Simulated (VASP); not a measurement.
# CdPbS2 (P4/mmm) in VASP: a series of runs, part 3 of 4

VASP 6.6.1. Earlier steps stand in the parts before.

### 4 Single point, PBEsol (strained)

The input, INCAR:

```
ALGO = Normal ; EDIFF = 1E-7
ENCUT = 520 ; GGA = PS
ISIF = 2 ; ISMEAR = 0
LASPH = T ; LCHARG = F
LREAL = F ; LWAVE = F
NBANDS = 27 ; NELM = 100
PREC = Accurate ; SIGMA = 0.1
```

The input, KPOINTS:

```
k-points
0
Gamma
  10 10 8
```

The input, POSCAR:

```
CdPbS2
1.0
    4.1419074463      0.0000000000      0.0000000000
    0.0000000000      4.1419074463      0.0000000000
    0.0000000000      0.0000000000      5.9526148571
Cd Pb S
1 1 2
Direct
    0.0000000000      0.0000000000      0.0000000000
    0.5000000000      0.5000000000      0.5000000000
    0.0000000000      0.0000000000      0.5000000000
    0.5000000000      0.5000000000      0.0000000000
```

Potentials or basis: VASP PAW PBE potentials, release 64 (Cd, Pb_d, S).

Launch:

```
cat potpaw_PBE.64/Cd/POTCAR potpaw_PBE.64/Pb_d/POTCAR potpaw_PBE.64/S/POTCAR > POTCAR
mpirun -np 1 vasp_std > vasp.out
```

OUTCAR:

```text
EDIFF = 1E-7
   ENCUT = 520
   GGA = PS
   ISIF = 2
   ISMEAR = 0
   LASPH = T
   LREAL = F
   NELM = 100
   PREC = Accurate

 ion  position               nearest neighbor table
   1  0.000  0.000  0.000-   4 2.93   4 2.93   4 2.93   4 2.93   3 2.98   3 2.98
   2  0.500  0.500  0.500-   3 2.93   3 2.93   3 2.93   3 2.93   4 2.98   4 2.98
   3  0.000  0.000  0.500-   2 2.93   2 2.93   2 2.93   2 2.93   1 2.98   1 2.98
   4  0.500  0.500  0.000-   1 2.93   1 2.93   1 2.93   1 2.93   2 2.98   2 2.98

  LATTYP: Found a simple tetragonal cell.
 ALAT       =     4.1419074463
 C/A-ratio  =     1.4371675211

  Lattice vectors:

 A1 = (   4.1419074463,   0.0000000000,   0.0000000000)
 A2 = (   0.0000000000,   4.1419074463,   0.0000000000)
 A3 = (   0.0000000000,   0.0000000000,   5.9526148571)

Analysis of symmetry for initial positions (statically):
=====================================================================
 Subroutine PRICEL returns:
 Original cell was already a primitive cell.

 Routine SETGRP: Setting up the symmetry group for a
 simple tetragonal supercell.

 Subroutine GETGRP returns: Found 16 space group operations
 (whereof 16 operations were pure point group operations)
 out of a pool of 16 trial point group operations.

The static configuration has the point symmetry D_4h.

Analysis of symmetry for dynamics (positions and initial velocities):
=====================================================================
 Subroutine PRICEL returns:
 Original cell was already a primitive cell.

 Routine SETGRP: Setting up the symmetry group for a
 simple tetragonal supercell.

 Subroutine GETGRP returns: Found 16 space group operations
 (whereof 16 operations were pure point group operations)
 out of a pool of 16 trial point group operations.

The dynamic configuration has the point symmetry D_4h.

 Subroutine INISYM returns: Found 16 space group operations
 (whereof 16 operations are pure point group operations),
 and found     1 'primitive' translations

----------------------------------------------------------------------------------------

                                     Primitive cell

  volume of cell :     102.1195

  direct lattice vectors                    reciprocal lattice vectors
     4.141907446  0.000000000  0.000000000     0.241434656  0.000000000  0.000000000
     0.000000000  4.141907446  0.000000000     0.000000000  0.241434656  0.000000000
     0.000000000  0.000000000  5.952614857     0.000000000  0.000000000  0.167993399

  length of vectors
     4.141907446  4.141907446  5.952614857     0.241434656  0.241434656  0.167993399

  position of ions in fractional coordinates (direct lattice)
     0.000000000  0.000000000  0.000000000
     0.500000000  0.500000000  0.500000000
     0.000000000  0.000000000  0.500000000
     0.500000000  0.500000000  0.000000000

  ion indices of the primitive-cell ions
   primitive index   ion index
                 1           1
                 2           2
                 3           3
                 4           4

----------------------------------------------------------------------------------------

 KPOINTS: k-points

Automatic generation of k-mesh.
 Grid dimensions read from file:
 generate k-points for:   10   10    8

 Generating k-lattice:

  Cartesian coordinates                     Fractional coordinates (reciprocal lattice)
     0.024143466  0.000000000  0.000000000     0.100000000  0.000000000  0.000000000
     0.000000000  0.024143466  0.000000000     0.000000000  0.100000000  0.000000000
     0.000000000  0.000000000  0.020999175     0.000000000  0.000000000  0.125000000

  Length of vectors
     0.024143466  0.024143466  0.020999175

  Shift w.r.t. Gamma in fractional coordinates (k-lattice)
     0.000000000  0.000000000  0.000000000

 Subroutine IBZKPT returns following result:
 ===========================================

 Found    105 irreducible k-points:

 Following reciprocal coordinates:
            Coordinates               Weight
  0.000000  0.000000  0.000000      1.000000
  0.100000  0.000000  0.000000      4.000000
  0.200000  0.000000  0.000000      4.000000
  0.300000  0.000000  0.000000      4.000000
  0.400000  0.000000  0.000000      4.000000
  0.500000  0.000000  0.000000      2.000000
[... 16 lines left out ...]
  0.100000  0.000000  0.125000      8.000000
  0.200000  0.000000  0.125000      8.000000
 [... further k-points ...]
   k-points           NKPTS =    105   k-points in BZ     NKDIM =    105   number of bands    NBANDS=     27
   number of dos      NEDOS =    301   number of ions     NIONS =      4
   total plane-waves  NPLWV =  49152
   dimension x,y,z NGX =    32 NGY =   32 NGZ =   48
   dimension x,y,z NGXF=    64 NGYF=   64 NGZF=   96
   ions per type =               1   1   2
   NGX,Y,Z   is equivalent  to a cutoff of  12.84, 12.84, 13.41 a.u.
   NGXF,Y,Z  is equivalent  to a cutoff of  25.69, 25.69, 26.81 a.u.
 SYSTEM =  unknown system
   PREC   = accura    normal or accurate (medium, high low for compatibility)
   ISTART =      0    job   : 0-new  1-cont  2-samecut
   ICHARG =      2    charge: 1-file 2-atom 10-const
   ISPIN  =      1    spin polarized calculation?
   LNONCOLLINEAR =      F non collinear calculations
   LSORBIT =      F    spin-orbit coupling
   LASPH  =      T    aspherical Exc in radial PAW
   ENCUT  =  520.0 eV  38.22 Ry    6.18 a.u.   7.70  7.70 11.07*2*pi/ulx,y,z
   NELM   =    100;   NELMIN=  2; NELMDL= -5     # of ELM steps
   EDIFF  = 0.1E-06   stopping-criterion for ELM
   LREAL  =      F    real-space projection
   EDIFFG = 0.1E-05   stopping-criterion for IOM
   NSW    =      0    number of steps for IOM
   IBRION =     -1    ionic relax: 0-MD 1-quasi-New 2-CG
   NFREE  =      0    steps in history (QN), initial steepest desc. (CG)
   ISIF   =      2    stress and relaxation
   ISYM   =      2    0-nonsym 1-usesym 2-fastsym
   POTIM  = 0.5000    time-step for ionic-motion
   TEBEG  =    0.0;   TEEND  =   0.0 temperature during run
   PSTRESS=    0.0 pullay stress
   NELECT =      38.0000    total number of electrons
   NUPDOWN=      -1.0000    fix difference up-down
   EMIN   =  10.00;   EMAX   =-10.00  energy-range for DOS
   EFERMI =   0.00;   METHOD = LEGACY
   ISMEAR =     0;   SIGMA  =   0.10  broadening in eV -4-tet -1-fermi 0-gaus
   EFERMI_NEDOS =   21; number of points for ismear=-14 and -15
   IALGO  =     38    algorithm
   IMIX   =      4    mixing-type and parameters
     AMIX     =   0.40;   BMIX     =  1.00
     AMIX_MAG =   1.60;   BMIX_MAG =  1.00
  volume/ion in A,a.u.               =      25.53       172.28
  Fermi-wavevector in a.u.,A,eV,Ry     =   1.177515  2.225181 18.865049  1.386542
  Thomas-Fermi vector in A             =   2.313860
   LORBIT       =      0    0 simple, 1 ext, 2 COOP (PROOUT), +10 PAW based schemes
   GGA     = PS    functional components
   LHFCALC =     F    Hartree Fock is set to
   AEXX    =    0.0000 exact exchange contribution
   IVDW    =     0    specifies the selected vdW correction
   LEPSILON=     F    determine dielectric tensor
   LRPA    =     F    only Hartree local field effects (RPA)
 non-spin polarized calculation
 Gauss-broadening in eV      SIGMA  =   0.10
  energy-cutoff  :      520.00
  volume of cell :      102.12
 maximum number of plane-waves:      2770
 NGX is ok and might be reduce to    32
   NGX = 15   NGY = 15   NGZ = 23

 number of electron      37.9999998 magnetization

 Free energy of the ion-electron system (eV)
  ---------------------------------------------------
  ext. energy  EPLUGINS =         0.00000000
  ---------------------------------------------------
  free energy    TOTEN  =       -15.61131169 eV

  energy without entropy =      -15.60847345  energy(sigma->0) =      -15.60989257

 E-fermi :   3.6144     XC(G=0):  -9.7722

 val. band max:        3.5830526901   @ k =   0.5000   0.0000   0.1250
 cond. band min:       3.6392985681   @ k =   0.1000   0.0000   0.1250
 fundamental gap:      0.0562458780
 Fermi energy:         3.6143595544

 k-point     1 :       0.0000    0.0000    0.0000
  band No.  band energies     occupation
      1     -12.7866      2.00000
      2     -12.7241      2.00000
      3     -12.6812      2.00000
      4     -12.6745      2.00000
      5     -12.6745      2.00000
      6      -9.3113      2.00000
[... 19 lines left out ...]
     26      11.2620      0.00000
     27      11.2623      0.00000
[... 667 lines left out ...]
      5     -12.6738      2.00000
      6      -9.0755      2.00000
[... 19 lines left out ...]
     26      10.7182      0.00000
     27      10.8478      0.00000

 [... further k-points ...]
[... 5 lines left out ...]
  --------------------------------------------------------------------------------------
  -------------------------------------------------------------------------------------
  Total       -3.5155667     -3.5155667     -4.1748294      0.0000000      0.0000000      0.0000000
  in kB      -55.1565845    -55.1565845    -65.4999180      0.0000000      0.0000000      0.0000000
  external PRESSURE =     -58.6043623 kB  Pullay stress =       0.0000000 kB

 VOLUME and BASIS-vectors are now :
 -----------------------------------------------------------------------------
  energy-cutoff  :      520.00
  volume of cell :      102.12
      direct lattice vectors                 reciprocal lattice vectors
     4.141907446  0.000000000  0.000000000     0.241434656  0.000000000  0.000000000
     0.000000000  4.141907446  0.000000000     0.000000000  0.241434656  0.000000000
     0.000000000  0.000000000  5.952614857     0.000000000  0.000000000  0.167993399

 POSITION                                       TOTAL-FORCE (eV/Angst)
 -----------------------------------------------------------------------------------
      0.00000      0.00000      0.00000         0.000000      0.000000      0.000000
      2.07095      2.07095      2.97631         0.000000      0.000000      0.000000
      0.00000      0.00000      2.97631         0.000000      0.000000      0.000000
      2.07095      2.07095      0.00000         0.000000      0.000000      0.000000
 -----------------------------------------------------------------------------------
    total drift:                                0.000000      0.000000     -0.000000

  FREE ENERGIE OF THE ION-ELECTRON SYSTEM (eV)
  ---------------------------------------------------
  free  energy   TOTEN  =       -15.6113116929 eV

  energy  without entropy=      -15.6084734508  energy(sigma->0) =      -15.60989257
```

stdout:

```text
POSCAR found type information on POSCAR CdPbS
 POSCAR found :  3 types and       4 ions
 scaLAPACK will be used
 -----------------------------------------------------------------------------
|                                                                             |
|                                                                             |
|     You enforced a specific xc type in the INCAR file but a different       |
|     I HOPE YOU KNOW WHAT YOU ARE DOING!                                     |
|                                                                             |
 -----------------------------------------------------------------------------

 LDA part: xc-table for (Slater+PW92), standard interpolation
 POSCAR, INCAR and KPOINTS ok, starting setup
 FFT: planning ... GRIDC
 FFT: planning ... GRID_SOFT
 FFT: planning ... GRID
 WAVECAR not read
 entering main loop
```

Run time: 91 s. Hardware: 1 thread of Intel Xeon 6975P-C (Granite Rapids), shared host; peak memory 0.42 GiB.

What came out:

```yaml
Free_energy: -15.6113 eV
Pressure: -5.9 GPa
Band_gap_on_the_k_mesh: zero (bands 19 and 20 overlap by 1.47 eV)
```

Levels at points of the mesh, in eV from the Fermi level:
```tsv
k point	band 17	band 18	band 19	band 20	band 21	band 22
(0.00, 0.00, 0.00)	-1.48	-1.48	-1.42	-0.86	4.68	5.85
(0.50, 0.00, 0.00)	-1.39	-1.01	-0.07	1.58	2.89	3.09
(0.50, 0.50, 0.00)	-2.67	-2.67	-2.33	-0.81	4.68	4.68
(0.00, 0.00, 0.50)	-1.81	-1.81	-1.07	1.05	2.98	4.78
(0.50, 0.00, 0.50)	-0.95	-0.89	0.60	1.09	1.38	2.46
(0.50, 0.50, 0.50)	-3.25	-3.11	-0.59	1.63	2.62	5.10
```

Caveat: the cell differs from its parent crystal (strained); the cell stands under tension; the PAW data sets were made with another functional, which shifts forces and pressure a little; spin-orbit coupling is left out, which moves the levels of the heavy elements.

[end of part 3 of 4]

The gap in the log of VASP goes by the Fermi energy; the results here count the filled bands.